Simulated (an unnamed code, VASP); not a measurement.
## SnSb in two plane-wave programs

One calculation is typed for both programs; each brings its own data sets. How far apart do they land? The cell is taken from a series of runs on this material, whose earlier steps may have relaxed, scaled, displaced or heated it; both programs get it as it stands.

Method: plane waves, with VASP 6.6.1 beside it; PBEsol, in the unnamed code.

### 1. Starting point

It takes space group F-43m (No. 216, cubic). Conventional cell: a = 6.782 Å, b = 6.782 Å, c = 6.782 Å, α = 90.00°, β = 90.00°, γ = 90.00°. Nearest to Sn lie 4 Sb at 2.94 Å. Nearest to Sb lie 4 Sn at 2.94 Å. Farther neighbours are not listed.

### 2. VASP: relaxation of cell and atoms, PBEsol

The relaxed volume is the usual yardstick between codes: in a stiff, nearly cubic crystal its relative difference is about their pressure difference at one cell divided by the bulk modulus.

Lines of VASP's logs that name or quote its potential files are left out.

INCAR reads:

```
SYSTEM = SnSb
PREC = Accurate
ENCUT = 500
EDIFF = 1E-07
NELM = 120
ISMEAR = 1
SIGMA = 0.15
LREAL = .FALSE.
ALGO = Normal
GGA = PS
NBANDS = 15
LORBIT = 11
LWAVE = .FALSE.
LCHARG = .FALSE.
ISIF = 3
IBRION = 2
NSW = 80
EDIFFG = -0.005
LASPH = .TRUE.
GGA_COMPAT = .FALSE.
NELMIN = 4
```

POSCAR reads:

```
SnSb
1.0
   -3.3909820000      0.0000000000      3.3909820000
    0.0000000000      3.3909820000      3.3909820000
   -3.3909820000      3.3909820000      0.0000000000
Sn Sb
1 1
Direct
    0.0000000000      0.0000000000      0.0000000000
    0.7500000000      0.7500000000      0.7500000000
```

KPOINTS reads:

```
Automatic mesh
0
Gamma
12 12 12
0 0 0
```

PAW data sets: Sn_d and Sb (PBE family, release 64).

Launch:

```
$ mpirun -np 1 vasp_std
```

Numbers of over 12 decimals in the logs are rounded to 6 here.

The program printed:

```text
[banner, memory and clock lines left out]
running    1 mpi-ranks, on    1 nodes
 distrk:  each k-point on    1 cores,    1 groups
 distr:  one band on    1 cores,    1 groups

 POSCAR found type information on POSCAR SnSb
 POSCAR found :  2 types and       2 ions
|                                                                             |
|               ----> ADVICE to this user running VASP <----                  |
|                                                                             |
|     You enforced a specific xc type in the INCAR file but a different       |
|     [... a line on the potential file left out ...]
|     I HOPE YOU KNOW WHAT YOU ARE DOING!                                     |
|                                                                             |

 LDA part: xc-table for (Slater+PW92), standard interpolation
 POSCAR, INCAR and KPOINTS ok, starting setup
 FFT: planning ... GRIDC
 FFT: planning ... GRID_SOFT
 FFT: planning ... GRID
 WAVECAR not read
 entering main loop
       N       E                     dE             d eps       ncg     rms          rms(c)
DAV:   1     0.112643046664E+03    0.11264E+03   -0.85188E+03  2160   0.125E+03
DAV:   2     0.104365977157E+01   -0.11160E+03   -0.10951E+03  2321   0.318E+02
DAV:   3    -0.813179924509E+01   -0.91755E+01   -0.90729E+01  2755   0.895E+01
DAV:   4    -0.836949587020E+01   -0.23770E+00   -0.23763E+00  2455   0.161E+01
DAV:   5    -0.837967659328E+01   -0.10181E-01   -0.10181E-01  3354   0.310E+00    0.265E+00
DAV:   6    -0.832599128501E+01    0.53685E-01   -0.58481E-02  2686   0.231E+00    0.156E+00
DAV:   7    -0.830741113975E+01    0.18580E-01   -0.39742E-02  2692   0.147E+00    0.338E-01
DAV:   8    -0.830697952276E+01    0.43162E-03   -0.38055E-03  2881   0.566E-01    0.107E-01
DAV:   9    -0.830714309566E+01   -0.16357E-03   -0.35787E-04  2503   0.128E-01    0.296E-02
DAV:  10    -0.830715641304E+01   -0.13317E-04   -0.21449E-05  2885   0.325E-02    0.975E-03
DAV:  11    -0.830716776276E+01   -0.11350E-04   -0.17555E-05  2398   0.313E-02    0.604E-03
DAV:  12    -0.830716765341E+01    0.10935E-06   -0.98009E-07  2839   0.111E-02    0.926E-04
DAV:  13    -0.830716774081E+01   -0.87404E-07   -0.17505E-07  2272   0.376E-03
   1 F= -.83071677E+01 E0= -.83064970E+01  d E =-.830717E+01
 curvature:   0.00 expect dE= 0.000E+00 dE for cont linesearch  0.000E+00
 trial: gam= 0.00000 g(F)=  0.172E-47 g(S)=  0.509E-03 ort = 0.000E+00 (trialstep = 0.100E+01)
 search vector abs. value=  0.509E-03
 bond charge predicted
       N       E                     dE             d eps       ncg     rms          rms(c)
DAV:   1    -0.831342709056E+01   -0.62594E-02   -0.12856E-01  2741   0.560E+00    0.411E-01
DAV:   2    -0.830861007641E+01    0.48170E-02   -0.82160E-03  2678   0.152E+00    0.185E-01
DAV:   3    -0.830743984886E+01    0.11702E-02   -0.33660E-03  2727   0.885E-01    0.274E-02
DAV:   4    -0.830740988294E+01    0.29966E-04   -0.13886E-04  2265   0.129E-01    0.136E-02
DAV:   5    -0.830739905700E+01    0.10826E-04   -0.13990E-05  3240   0.301E-02    0.505E-03
DAV:   6    -0.830739946266E+01   -0.40567E-06   -0.36980E-06  2692   0.313E-02    0.204E-03
DAV:   7    -0.830739908631E+01    0.37636E-06   -0.43055E-07  2307   0.928E-03    0.520E-04
DAV:   8    -0.830739897098E+01    0.11532E-06   -0.28001E-08  1255   0.142E-03    0.137E-04
DAV:   9    -0.830739897289E+01   -0.19077E-08   -0.50856E-09  1164   0.807E-04
   2 F= -.83073990E+01 E0= -.83068323E+01  d E =-.231232E-03
 trial-energy change:   -0.000231  1 .order   -0.000224   -0.000509    0.000061
 step:   0.9001(harm=  0.8932)  dis= 0.00000  next Energy=    -8.307402 (dE=-0.234E-03)
 bond charge predicted
       N       E                     dE             d eps       ncg     rms          rms(c)
DAV:   1    -0.830746265048E+01   -0.63679E-04   -0.12929E-03  2748   0.567E-01    0.410E-02
DAV:   2    -0.830741540643E+01    0.47244E-04   -0.81402E-05  2671   0.151E-01    0.185E-02
DAV:   3    -0.830740327877E+01    0.12128E-04   -0.34047E-05  2720   0.889E-02    0.271E-03
DAV:   4    -0.830740250056E+01    0.77821E-06   -0.14135E-06  2258   0.132E-02    0.134E-03
DAV:   5    -0.830740203280E+01    0.46776E-06   -0.11624E-07  1453   0.300E-03    0.439E-04
DAV:   6    -0.830740192841E+01    0.10439E-06   -0.56147E-08  1136   0.383E-03    0.199E-04
DAV:   7    -0.830740196273E+01   -0.34317E-07   -0.11149E-08  1129   0.124E-03
   3 F= -.83074020E+01 E0= -.83068249E+01  d E =-.234222E-03
 curvature:  -0.44 expect dE=-0.291E-07 dE for cont linesearch -0.291E-07
 trial: gam= 0.00000 g(F)=  0.985E-47 g(S)=  0.654E-07 ort =-0.577E-05 (trialstep = 0.980E+00)
 search vector abs. value=  0.655E-07
 reached required accuracy - stopping structural energy minimisation
```

From OUTCAR (step 2):

```text
ion  position               nearest neighbor table
   1  0.000  0.000  0.000-   2 2.94   2 2.94   2 2.94   2 2.94
   2  0.750  0.750  0.750-   1 2.94   1 2.94   1 2.94   1 2.94

  LATTYP: Found a face centered cubic cell.
 ALAT       =     6.7819640000

 Subroutine GETGRP returns: Found 24 space group operations
 (whereof 24 operations were pure point group operations)

The static configuration has the point symmetry T_d .

 Found     72 irreducible k-points:

   k-points           NKPTS =     72   k-points in BZ     NKDIM =     72   number of bands    NBANDS=     15

   dimension x,y,z NGX =    36 NGY =   36 NGZ =   36
   dimension x,y,z NGXF=    72 NGYF=   72 NGZF=   72

   ENCUT  =  500.0 eV  36.75 Ry    6.06 a.u.   8.74  8.74  8.74*2*pi/ulx,y,z

   NELECT =      19.0000    total number of electrons

 k-points in reciprocal lattice and weights: Automatic mesh
   0.00000000  0.00000000  0.00000000       0.001
   0.08333333  0.00000000  0.00000000       0.005
   0.16666667  0.00000000  0.00000000       0.005
   0.25000000  0.00000000  0.00000000       0.005
   0.33333333  0.00000000  0.00000000       0.005
   0.41666667  0.00000000  0.00000000       0.005
   0.50000000  0.00000000  0.00000000       0.002
   0.08333333  0.08333333  0.00000000       0.003
   0.16666667  0.08333333  0.00000000       0.014
[...]
-0.33333333  0.50000000  0.16666667       0.007
  -0.25000000  0.50000000  0.25000000       0.003

 average (electrostatic) potential at core
       1-102.4350       2 -87.9800

 E-fermi :   4.7909

 k-point     1 :       0.0000    0.0000    0.0000
  band No.  band energies     occupation
    ...
      6      -6.6108      2.00000
      7       1.3020      2.00000
      8       3.3991      2.00000
      9       3.3991      2.00000
     10       3.3991      2.00000
     11       5.8614     -0.00000
     12       5.8614     -0.00000
     13       5.8614     -0.00000
     14       8.7478      0.00000
     15      11.4483      0.00000

 k-point     2 :       0.0833    0.0000    0.0000
  band No.  band energies     occupation
    ...
      6      -6.5575      2.00000
      7       0.9132      2.00000
      8       3.3094      2.00000
      9       3.3094      2.00000
     10       3.5350      2.00000
     11       5.9886     -0.00000
     12       5.9886     -0.00000
     13       5.9936     -0.00000
     14       9.0562      0.00000
     15      11.0690      0.00000

 k-point     3 :       0.1667    0.0000    0.0000
  band No.  band energies     occupation
    ...
      6      -6.4011      2.00000
      7       0.1013      2.00000
      8       3.1012      2.00000
      9       3.1012      2.00000
     10       3.6023      2.00000
     11       6.2840     -0.00000
     12       6.2840     -0.00000
     13       6.5080     -0.00000
     14       9.7410      0.00000
     15      10.6920      0.00000

  Total        0.0009506      0.0009506      0.0009506     -0.0000000      0.0000000      0.0000000
  in kB        0.0196373      0.0196373      0.0196373     -0.0000000      0.0000000      0.0000000
  external PRESSURE =       0.0196373 kB  Pullay stress =       0.0000000 kB

  energy-cutoff  :      500.00
  volume of cell :       77.56
      direct lattice vectors                 reciprocal lattice vectors
    -3.384809148  0.000000000  3.384809148    -0.147718816 -0.147718816  0.147718816
    -0.000000000  3.384809148  3.384809148     0.147718816  0.147718816  0.147718816
    -3.384809148  3.384809148  0.000000000    -0.147718816  0.147718816 -0.147718816

 POSITION                                       TOTAL-FORCE (eV/Angst)
 -----------------------------------------------------------------------------------
     -0.00000      0.00000      0.00000         0.000000     -0.000000     -0.000000
     -5.07721      5.07721      5.07721        -0.000000      0.000000      0.000000
 -----------------------------------------------------------------------------------
    total drift:                               -0.000000      0.000000      0.000000

  FREE ENERGIE OF THE ION-ELECTRON SYSTEM (eV)
  ---------------------------------------------------
  free  energy   TOTEN  =        -8.3074019627 eV

  energy  without entropy=       -8.3056707672  energy(sigma->0) =       -8.30682490

 reached required accuracy - stopping structural energy minimisation

 total charge
# of ion       s       p       d       tot
------------------------------------------
    1        1.257   0.983   9.974  12.214
    2        1.196   1.210   0.023   2.429
--------------------------------------------------
tot          2.453   2.194   9.996  14.643

[... 3 further parts left out ...]
```

CONTCAR:

```
SnSb
   1.00000000000000
    -3.3848091478533262    0.0000000000000000    3.3848091478533262
    -0.0000000000000000    3.3848091478533262    3.3848091478533262
    -3.3848091478533262    3.3848091478533262    0.0000000000000000
  Sn              Sb
     1     1
Direct
     0.0000000000000000    0.0000000000000000    0.0000000000000000
     0.7500000000000000    0.7500000000000000    0.7500000000000000
```

The run keeps the 24 symmetry operations of its start, so it cannot find a distortion of lower symmetry.

### 3. The unnamed code: relaxation of cell and atoms, PBEsol

The unnamed code runs on its default PAW (the set named soft_2) files.

The same cell, functional, mesh and smearing now go to the unnamed code, which takes its cutoff from its data sets.

input.yaml reads:

```yaml
crystal:
  lattice:
    - [-3.3909823327, 0.0, 3.3909823327]
    - [0.0, 3.3909823327, 3.3909823327]
    - [-3.3909823327, 3.3909823327, 0.0]
  atoms:
    - { symbol: Sn, position: [0.0, 0.0, 0.0] }
    - { symbol: Sb, position: [0.75, 0.75, 0.75] }
kpoints:
  mp_grid: { grid: [12, 12, 12] }
hamiltonian:
  xc: pbesol
scf:
  occupations: { method: methfessel_paxton, width: 0.15 }
output:
  forces: true
  stress: true
  eigenvalues: true
relax:
  adjacent_minimum: "off"
  f_tol: 0.001
  max_steps: 60
  cell: { stress_tol: 0.01 }
```

Launch:

```
$ dft run input.yaml --threads 2 --pin off --max-ram 5120MiB --backend cpu --events-out ev --progress --plain --runs-dir out
```

The program printed:

```text
Engine: dft, x86_64-unknown-linux-gnu
Pseudopotentials: kind: paw
Pseudopotential: Sn, paw, valence charge 14, recommended cutoff 420 eV (normal), Sn.paw
Pseudopotential: Sb, paw, valence charge 15, recommended cutoff 420 eV (normal), Sb.paw
Functional definition: PBEsol
  exchange = pbesol_x
  correlation = pbesol_c
Crystal: 2 atoms, lattice volume = 77.984 Å³
Basis set: ecut = 420 eV, 1471 PW (Γ), exchange–correlation on 72×72×72 points (8 copies of the dense FFT grid, shifted against one another)
Bands: 19, of which v1, the nominal top of the filled ones, is band 15 counted from 1 (14 counted from 0)
Symmetry: 24 space group operations
Space group: F-43m (ITA 216), of the structure as read, at distance tolerance 4.3e-5 Å
k-points: 72 of 1728 (time reversal used)
Non-local potential: Sn, projectors of the file, l = 0: 2, l = 1: 2, l = 2: 2, l = 3: 2
Non-local potential: Sb, projectors of the file, l = 0: 2, l = 1: 2, l = 2: 2, l = 3: 2
PAW form: soft (Blöchl's): semilocal exchange-correlation on the pseudo side does not see the compensation charge
PAW frozen core: Sn, regenerated for the run's functional, and the local potential with it (the file was generated under x = pbe(κ = 0.804, μ = 0.219515), c = pbe(β = 0.066725))
PAW frozen core: Sb, regenerated for the run's functional, and the local potential with it (the file was generated under x = pbe(κ = 0.804, μ = 0.219515), c = pbe(β = 0.066725))
PAW one-centre angular grid: Sn, 590 points (default); XC on 64 Gauss nodes
PAW one-centre angular grid: Sb, 590 points (default); XC on 64 Gauss nodes
Initial density: superposition of atomic densities (neutral atoms: chi_scale 0, normalization atom), corrected by the library's trained network
Initial wavefunctions: pseudopotential atomic-orbital guess
Functional: x = pbesol(κ = 0.804, μ = 0.123457), c = pbesol(β = 0.046)
SCF iter   1: F=—  HF=-12357.359812 eV  |F-HF|=—  |Δ(HF+E_count)|=         —  Δρ=1.85e-3  dr2=3.42e-3  ethr=1.77e-3  ⟨swp⟩=5.8  Hψ=6954  notcnv=0
preconditioner: auto → LDOS  [metal: Δε(μ)=0.022 eV  Ē_g=8.197 eV  σ=0.150 eV  W_gap=0.12  n_scr=14 (ndim 8)  ℏωp=12.6 eV  f_vac=0.123  D(μ)=2.27/eV (n_scr^D=14)  β→1.0]
SCF iter   2: F=—  HF=-12357.356640 eV  |F-HF|=—  |Δ(HF+E_count)|=   3.17e-3  S|Δr|=    0.00e0  Δρ=1.02e-3  dr2=5.30e-4  ethr=1.18e-5  ⟨swp⟩=2.0  Hψ=3004  notcnv=0
SCF iter   3: F=—  HF=-12357.356411 eV  |F-HF|=—  |Δ(HF+E_count)|=   2.29e-4  S|Δr|=    0.00e0  Δρ=2.90e-4  dr2=1.18e-4  ethr=1.83e-6  ⟨swp⟩=2.0  Hψ=2423  notcnv=0
SCF iter   4: F=—  HF=-12357.356394 eV  |F-HF|=—  |Δ(HF+E_count)|=   1.69e-5  S|Δr|=    0.00e0  Δρ=1.02e-4  dr2=1.05e-5  ethr=4.08e-7  ⟨swp⟩=2.1  Hψ=2156  notcnv=0
SCF iter   5: F=—  HF=-12357.356397 eV  |F-HF|=—  |Δ(HF+E_count)|=   2.29e-6  S|Δr|=    0.00e0  Δρ=4.95e-5  dr2=1.25e-6  ethr=3.62e-8  ⟨swp⟩=2.2  Hψ=2241  notcnv=0
SCF iter   6: F=-12357.356396 eV  HF=-12357.356396 eV  |F-HF|=4.60e-8  |Δ(HF+E_count)|=   3.76e-7  S|Δr|=    0.00e0  Δρ=1.35e-5  dr2=9.37e-8  ethr=3.45e-10  ⟨swp⟩=4.5  Hψ=7119  notcnv=0
SCF 1 converged in 6 iterations: F = -12357.356396 eV  dr2 = 9.37e-8
  greatest PAW one-centre occupation: 0.996 electrons in one spin orbital (limit 2), on the Sb atom at site 1 (counted from 0), in its partial waves of l = 2
relax step   1: F+E_penalty+E_count = -12357.35639620 eV  Δ(F+E_penalty+E_count) = +0.000e0 eV  max|allowed force component| = 1.688e-16 eV/Å  Δτ_max = 0.0000 Å  P = -0.192 GPa  Ω = 77.984 Å³  (6 SCF iters, dr2 threshold 1.00e-7 eV, accepted)
[...]
relax step   2: F+E_penalty+E_count = -12357.35674700 eV  Δ(F+E_penalty+E_count) = -3.508e-4 eV  max|allowed force component| = 2.128e-16 eV/Å  Δτ_max = 0.0000 Å  P = +0.038 GPa  Ω = 77.430 Å³  energy of the carried Pulay correction = +8.244e-5 eV  (4 SCF iters, dr2 threshold 9.20e-8 eV, accepted)
[...]
relax step   3: F+E_penalty+E_count = -12357.35674418 eV  Δ(F+E_penalty+E_count) = +2.819e-6 eV  max|allowed force component| = 1.480e-16 eV/Å  Δτ_max = 0.0000 Å  P = -0.000 GPa  Ω = 77.521 Å³  energy of the carried Pulay correction = +6.876e-5 eV  (4 SCF iters, dr2 threshold 3.67e-9 eV, accepted)
[...]
relax step   4: F+E_penalty+E_count = -12357.35667732 eV  Δ(F+E_penalty+E_count) = +6.686e-5 eV  max|allowed force component| = 1.943e-16 eV/Å  Δτ_max = 0.0000 Å  P = -0.000 GPa  Ω = 77.521 Å³  stress off target by 8.34e-5 GPa  SCF on the basis re-selected at this cell (its energy is not comparable with the rows above)  (6 SCF iters)
basis re-selected at this cell: Δ(F+E_penalty+E_count) = +6.686e-5 eV, ΔP = +0.000 GPa vs the last step (what re-selecting the basis moved, of the pressure what is left beyond the Pulay correction that the steps carried, after the strain that the cell walked since its last selection, with what the two solves' SCF thresholds leave and, on support functions, any second-order correction that the steps lacked; it is no measure of the basis error at this ecutwfc). The dense FFT grid was sized anew with the basis: this SCF ran on 32×32×32 points, the steps before it on 36×36×36, so part of this shift can come from that change (see relax.cell in the input reference). [rest of the remark cut]
SCF converged after 6 iterations
Stability not checked: this state was not tested for a lower state beside it, because cold or Methfessel-Paxton smearing, or corrected tetrahedra, fill the levels in a way that the test cannot read (fill_not_monotonic; see scf.lower_state_search)
Free energy (F): -12357.356677 eV
Harris-Foulkes:  -12357.356677 eV  (|F-HF|=7.28e-12)
Internal energy: -12357.354876 eV  (E = F + TS)
E sigma→0 (E₀):  -12357.356227 eV
Entropy (-TS):   -0.001801 eV (-0.901 meV/atom)
Fermi energy:    6.850986 eV
--- Per-component energies (eV) ---
  E_band       = -358.179204
  E_kinetic    = 393.762233
  E_local      = -3142.166648  (includes V_loc(G=0)·N_el)
  E_nonlocal   = 333.531975
  E_hartree    = 1548.420367
  E_xc         = -515.978413
  E_vxc        = -192.422762  (∫ρ·V_xc dr)
  E_paw        = -8564.042654  (= ΣΔE_a)
  E_vpaw       = -847.724747  (= ΣTr[D̂ρ^β])
  E_aug_tail   = -0.000002  (compensation charges beyond the density's cutoff)
  E_ewald      = -2411.498432
  E_core_change = 0.616697  (= ΣΔE_core)
  E_smearing   = -0.001801  (= −TS)
  E_closure    = 0.000000  (closes the sum)
  Σ components = -12357.356677   (vs F -12357.356677, Δ=0.00e0)
--- Forces (eV/Å), atoms counted from 1 ---
  atom   1  Sn    -0.00000000    -0.00000000    -0.00000000
  atom   2  Sb     0.00000000     0.00000000     0.00000000
  max |Σ_I F_I| component: 1.11e-16 eV/Å
--- Stress (GPa, compression-positive) ---
       -0.000083       0.000000       0.000000
        0.000000      -0.000083      -0.000000
        0.000000      -0.000000      -0.000083
  P = ⅓ Tr σ = -0.0001 GPa (-0.001 kbar)
--- Band table (eV; the first three rows and the last of 72) ---
  k-point 0: bands = [... 11 lower, 3.3525, 5.4577, 5.4577, 5.4577, 7.9255, 7.9255, 7.9255, 10.8127]
  k-point 1: bands = [... 11 lower, 2.9658, 5.3683, 5.3683, 5.5929, 8.0525, 8.0525, 8.0568, 11.1213]
  k-point 2: bands = [... 11 lower, 2.1569, 5.1607, 5.1607, 5.6606, 8.3476, 8.3476, 8.5691, 11.8068]
  k-point 71: bands = [... 11 lower, -1.0191, 3.1228, 3.1903, 8.2357, 8.7775, 9.4987, 10.0240, 13.5084]
--- Relaxed structure (3 steps of the walk, 3 accepted, 1 SCFs on fresh bases) ---
  F+E_penalty+E_count = -12357.35667732 eV   max|allowed force component| = 1.943e-16 eV/Å   (the final SCF, on the basis selected at the relaxed cell)
  cell:  # Å, volume = 77.5215 Å³
    - [-3.384262, 0, 3.384262]
    - [0, 3.384262, 3.384262]
    - [-3.384262, 3.384262, 0]
  atoms:
    - { symbol: Sn, position: [0, 0, 0] }
    - { symbol: Sb, position: [0.75, 0.75, 0.75] }
```

Run time: 8 s. Hardware: 2 threads of AMD EPYC 9R45 (Zen 5), shared host; peak memory 0.53 GiB.

### 4. Differences

Known differences besides the potentials themselves: the data sets hold 29 valence electrons in the unnamed code (on its default PAW (the set named soft_2) files) and 19 in VASP; the cutoff is 420 eV in the unnamed code and 500 eV in VASP; the unnamed code makes its cores anew for this functional, VASP keeps those of its PBE data sets; the unnamed code adds a Pulay correction to the stress that steers its cell, VASP none. Total energies have different zeros and are not compared.

Both answers:

| quantity | unnamed code | VASP | difference |
| --- | --- | --- | --- |
| volume (Å³) | 77.52 | 77.56 | -0.05 % |
| edge a after relaxation, in the typed setting (Å) | 4.786 | 4.787 | -0.01 % |

### 5. What came out

```yaml
difference_in_volume_relaxation_of_cell_and_atoms_pbesol: -0.048 %
```

The difference in volume is -0.048 % (relaxation of cell and atoms, PBEsol), within the 1.2 % picked in this series as the mark of a large difference, as far as the stopping tolerances let one tell. The data sets hold unlike numbers of valence electrons (29 in the unnamed code and 19 in VASP), so part of the differences may come from the potentials. 1 further pair of this series is not shown here. Such differences can come from data sets, numerical settings and the points named under the comparisons, not from the functional's error against experiment.

[Lines on the potential files, build, host, timing and source positions are cut from VASP's logs without a mark.]

[Logs are printed without paths, hosts, clocks, repeated set-up lines and the standing remarks that a program may print on its own settings, such as how far it seeks lower states.]

[Hosts, paths, dates, database ids (printed as entryN), source tags and the programs' standing remarks are cut or masked in the printed files.]

[VASP runs that did not converge can be left out without a line of their own.]
